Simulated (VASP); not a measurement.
# ThB2Os2 (P1) in VASP: further runs, part 2 of 2

VASP 6.6.1. The steps go on from the part before.

## 3. Single point, PBEsol

INCAR reads:

```
ALGO     = Normal         # electronic algorithm
EDIFF    = 1E-6           # SCF threshold, eV
ENCUT    = 520            # plane-wave cutoff, eV
GGA      = PS             # functional
GGA_COMPAT= F            
ISIF     = 2              # what is computed and relaxed
ISMEAR   = 0              # smearing method
LASPH    = T              # aspherical terms in the spheres
LCHARG   = F              # write CHGCAR
LMAXMIX  = 6              # l up to which the mixer works
LREAL    = F              # projectors in reciprocal space
LWAVE    = F              # write WAVECAR
NBANDS   = 45             # bands
NELM     = 200            # most SCF steps
PREC     = Accurate       # precision mode
SIGMA    = 0.05           # smearing width, eV
```

KPOINTS reads:

```
k-points
0
Gamma
  3 3 3
```

POSCAR reads:

```
ThB2Os2
1.0
    0.0000000000      4.5128376873      5.0188125603
    3.2842241845      0.0000000000      5.0188125603
    3.2842241845      4.5128376873      0.0000000000
B Os Th
4 4 2
Direct
    0.3212787762      0.6758385578      0.3173238503
    0.6748665568      0.3333370649      0.6985495572
    0.5725571783      0.9249233332      0.5575756457
    0.9424361177      0.5468312957      0.9210621029
    0.6464427446      0.6379198258      0.3539530846
    0.3714831677      0.3651093939      0.6274811897
    0.6122552718      0.6173425516      0.8853782503
    0.8867797427      0.8892190405      0.6138933303
    0.0096320252     -0.0245933331      0.0152051189
    0.2259439636      0.2676189998      0.2508684433
```

Potentials or basis: VASP PAW PBE potentials, release 64 (B, Os, Th).

Launch:

```bash
cat potpaw_PBE.64/B/POTCAR potpaw_PBE.64/Os/POTCAR potpaw_PBE.64/Th/POTCAR > POTCAR
mpirun -np 1 vasp_std > vasp.out
```

OUTCAR:

```text
EDIFF = 1E-6
   ENCUT = 520
   GGA = PS
   ISIF = 2
   ISMEAR = 0
   LASPH = T
   LREAL = F
   NELM = 200
   PREC = Accurate

 ion  position               nearest neighbor table
   1  0.321  0.676  0.317-   6 2.09   7 2.09   8 2.10   5 2.18   9 2.77
   2  0.675  0.333  0.699-   7 1.98   8 2.17   6 2.17   5 2.18   9 2.95
   3  0.573  0.925  0.558-   5 2.02   7 2.14   6 2.14   8 2.18  10 2.95   9 2.97
   4  0.942  0.547  0.921-   6 2.09   5 2.10   7 2.11   8 2.18  10 2.77
   5  0.646  0.638  0.354-   3 2.02   4 2.10   1 2.18   2 2.18   6 2.75   7 2.79   7 2.82  10 2.85
                            10 3.11   9 3.52
   6  0.371  0.365  0.627-   4 2.09   1 2.09   3 2.14   2 2.17   5 2.75   8 2.78   8 2.81  10 3.02
                            10 3.08   9 3.51   9 3.52
   7  0.612  0.617  0.885-   2 1.98   1 2.09   4 2.11   3 2.14   8 2.74   5 2.79   5 2.82   9 2.94
                             9 3.16  10 3.49  10 3.59
   8  0.887  0.889  0.614-   1 2.10   2 2.17   3 2.18   4 2.18   7 2.74   6 2.78   6 2.81   9 2.92
                             9 3.04  10 3.53
   9  0.010  0.975  0.015-   1 2.77   8 2.92   7 2.94   2 2.95   3 2.97   8 3.04   7 3.16   6 3.51
                             5 3.52   6 3.52  10 3.56  10 3.70
  10  0.226  0.268  0.251-   4 2.77   5 2.85   3 2.95   6 3.02   6 3.08   5 3.11   7 3.49   8 3.53
                             9 3.56   7 3.59   9 3.70

  LATTYP: Found a face centered orthorhombic cell.
 ALAT       =     6.5684483690
 B/A-ratio  =     1.3740955044
 C/A-ratio  =     1.5281577256

  Lattice vectors:

 A1 = (   0.0000000000,   4.5128376873,   5.0188125603)
 A2 = (   3.2842241845,   0.0000000000,   5.0188125603)
 A3 = (   3.2842241845,   4.5128376873,   0.0000000000)

Analysis of symmetry for initial positions (statically):
=====================================================================
 Subroutine PRICEL returns:
 Original cell was already a primitive cell.

 Routine SETGRP: Setting up the symmetry group for a
 face centered orthorhombic supercell.

 Subroutine GETGRP returns: Found  1 space group operations
 (whereof  1 operations were pure point group operations)
 out of a pool of  8 trial point group operations.

The static configuration has the point symmetry C_1 .

[... 148 lines left out ...]
 non-spin polarized calculation
 Gauss-broadening in eV      SIGMA  =   0.05
  energy-cutoff  :      520.00
  volume of cell :      148.77
 maximum number of plane-waves:      4027
 NGX is ok and might be reduce to    50
   NGX = 25   NGY = 23   NGZ = 21

 number of electron      68.0000000 magnetization

 Free energy of the ion-electron system (eV)
  ---------------------------------------------------
  ext. energy  EPLUGINS =         0.00000000
  ---------------------------------------------------
  free energy    TOTEN  =       -97.79947003 eV

  energy without entropy =      -97.79507968  energy(sigma->0) =      -97.79727485

 E-fermi :   7.7033     XC(G=0): -12.3285

 val. band max:        7.7021005786   @ k =   0.0000   0.0000   0.0000
 cond. band min:       7.7646901727   @ k =   0.3333   0.0000   0.3333
 fundamental gap:      0.0625895941
 Fermi energy:         7.7032740714

 k-point     1 :       0.0000    0.0000    0.0000
  band No.  band energies     occupation
      1     -31.5085      2.00000
      2     -31.4119      2.00000
      3     -10.0271      2.00000
      4      -9.8505      2.00000
      5      -9.6151      2.00000
      6      -9.5080      2.00000
[... 661 lines left out ...]
     44      10.4119      0.00000
     45      10.5755      0.00000

------------------------ aborting loop because EDIFF is reached ----------------------------------------

  FORCE on cell =-STRESS in cart. coord.  units (eV):
  Direction    XX          YY          ZZ          XY          YZ          ZX
  --------------------------------------------------------------------------------------
  -------------------------------------------------------------------------------------
  Total        1.3236601      2.5832028      2.8440737      0.5266946      0.8750036      0.3760077
  in kB       14.2552090     27.8199021     30.6293624      5.6722584      9.4233857      4.0494295
  external PRESSURE =      24.2348245 kB  Pullay stress =       0.0000000 kB

 VOLUME and BASIS-vectors are now :
 -----------------------------------------------------------------------------
  energy-cutoff  :      520.00
  volume of cell :      148.77
      direct lattice vectors                 reciprocal lattice vectors
     0.000000000  4.512837687  5.018812560    -0.152242957  0.110795033  0.099625159
     3.284224185  0.000000000  5.018812560     0.152242957 -0.110795033  0.099625159
     3.284224185  4.512837687  0.000000000     0.152242957  0.110795033 -0.099625159

 POSITION                                       TOTAL-FORCE (eV/Angst)
 -----------------------------------------------------------------------------------
      3.26177      2.88191      5.00434         0.263314     -0.277188      0.297481
      3.38895      6.19800      5.05998        -1.702072     -0.263825     -1.298054
      4.86886      5.10011      7.51557         1.222656     -0.052047      1.096890
      4.82089      8.40967      7.47435        -0.004356      0.126727      0.634308
      3.25753      4.51462      6.44598        -0.411825     -0.274653     -0.814990
      3.25989      4.50816      3.69682        -0.132794      0.510611     -0.962826
      4.93527      6.75858      6.17112         0.836210      0.114994      0.276310
      4.93656      6.77229      8.91341         0.243170      0.047390      0.488809
      3.25339      0.11209      4.94372         0.205885     -1.144529      0.182137
      1.70283      2.15178      2.47710        -0.520186      1.212520      0.099936
 -----------------------------------------------------------------------------------
    total drift:                                0.000095     -0.000149     -0.000205

  FREE ENERGIE OF THE ION-ELECTRON SYSTEM (eV)
  ---------------------------------------------------
  free  energy   TOTEN  =       -97.7994700258 eV

  energy  without entropy=      -97.7950796779  energy(sigma->0) =      -97.79727485
```

OSZICAR:

```text
N       E                     dE             d eps       ncg     rms          rms(c)
DAV:   1     0.621004798394E+03    0.62100E+03   -0.29564E+04  1260   0.146E+03
DAV:   2     0.275169487342E+02   -0.59349E+03   -0.56583E+03  1316   0.409E+02
DAV:   3    -0.987959038834E+02   -0.12631E+03   -0.12294E+03  1916   0.150E+02
DAV:   4    -0.107699720736E+03   -0.89038E+01   -0.88018E+01  2080   0.443E+01
DAV:   5    -0.107976930105E+03   -0.27721E+00   -0.27649E+00  1984   0.675E+00    0.662E+01
DAV:   6    -0.986063304621E+02    0.93706E+01   -0.41757E+01  1816   0.256E+01    0.311E+01
DAV:   7    -0.982311566980E+02    0.37517E+00   -0.11457E+01  2112   0.154E+01    0.269E+01
DAV:   8    -0.978215589005E+02    0.40960E+00   -0.30031E+00  1872   0.806E+00    0.156E+01
DAV:   9    -0.978708778354E+02   -0.49319E-01   -0.72845E-01  1952   0.469E+00    0.643E+00
DAV:  10    -0.978045014964E+02    0.66376E-01   -0.42226E-01  2328   0.401E+00    0.843E-01
DAV:  11    -0.977994167526E+02    0.50847E-02   -0.31858E-02  1864   0.115E+00    0.112E+00
DAV:  12    -0.977996027129E+02   -0.18596E-03   -0.43547E-03  2144   0.307E-01    0.368E-01
DAV:  13    -0.977994879550E+02    0.11476E-03   -0.76207E-04  1984   0.169E-01    0.819E-02
DAV:  14    -0.977994755897E+02    0.12365E-04   -0.14027E-04  2064   0.620E-02    0.405E-02
DAV:  15    -0.977994703777E+02    0.52120E-05   -0.42175E-05  1872   0.411E-02    0.282E-02
DAV:  16    -0.977994700258E+02    0.35190E-06   -0.53769E-06  1512   0.142E-02
   1 F= -.97799470E+02 E0= -.97797275E+02  d E =-.439035E-02
```

It took 2 min on 1 thread of AMD EPYC 9R45 (Zen 5), shared host; peak memory 0.32 GiB.

What came out:

```yaml
Free_energy: -97.7995 eV
Pressure: 2.4 GPa
Largest_force: 2.157 eV/Å
Band_gap_on_the_k_mesh: zero (band 34 reaches 7.76 eV, above the bottom of band 35 at 7.66 eV)
```

Forces on the atoms (eV/Å):
```
B    0.263 -0.277  0.297
B   -1.702 -0.264 -1.298
B    1.223 -0.052  1.097
B   -0.004  0.127  0.634
Os  -0.412 -0.275 -0.815
Os  -0.133  0.511 -0.963
Os   0.836  0.115  0.276
Os   0.243  0.047  0.489
Th   0.206 -1.145  0.182
Th  -0.520  1.213  0.100
```

Stress tensor (GPa, compression positive):
```
1.43 0.57 0.40
0.57 2.78 0.94
0.40 0.94 3.06
```

Caveat: the k points lie up to 0.45 Å⁻¹ apart; the PAW data sets were made with another functional, which shifts forces and pressure a little; spin-orbit coupling is left out, which moves the levels of the heavy elements.
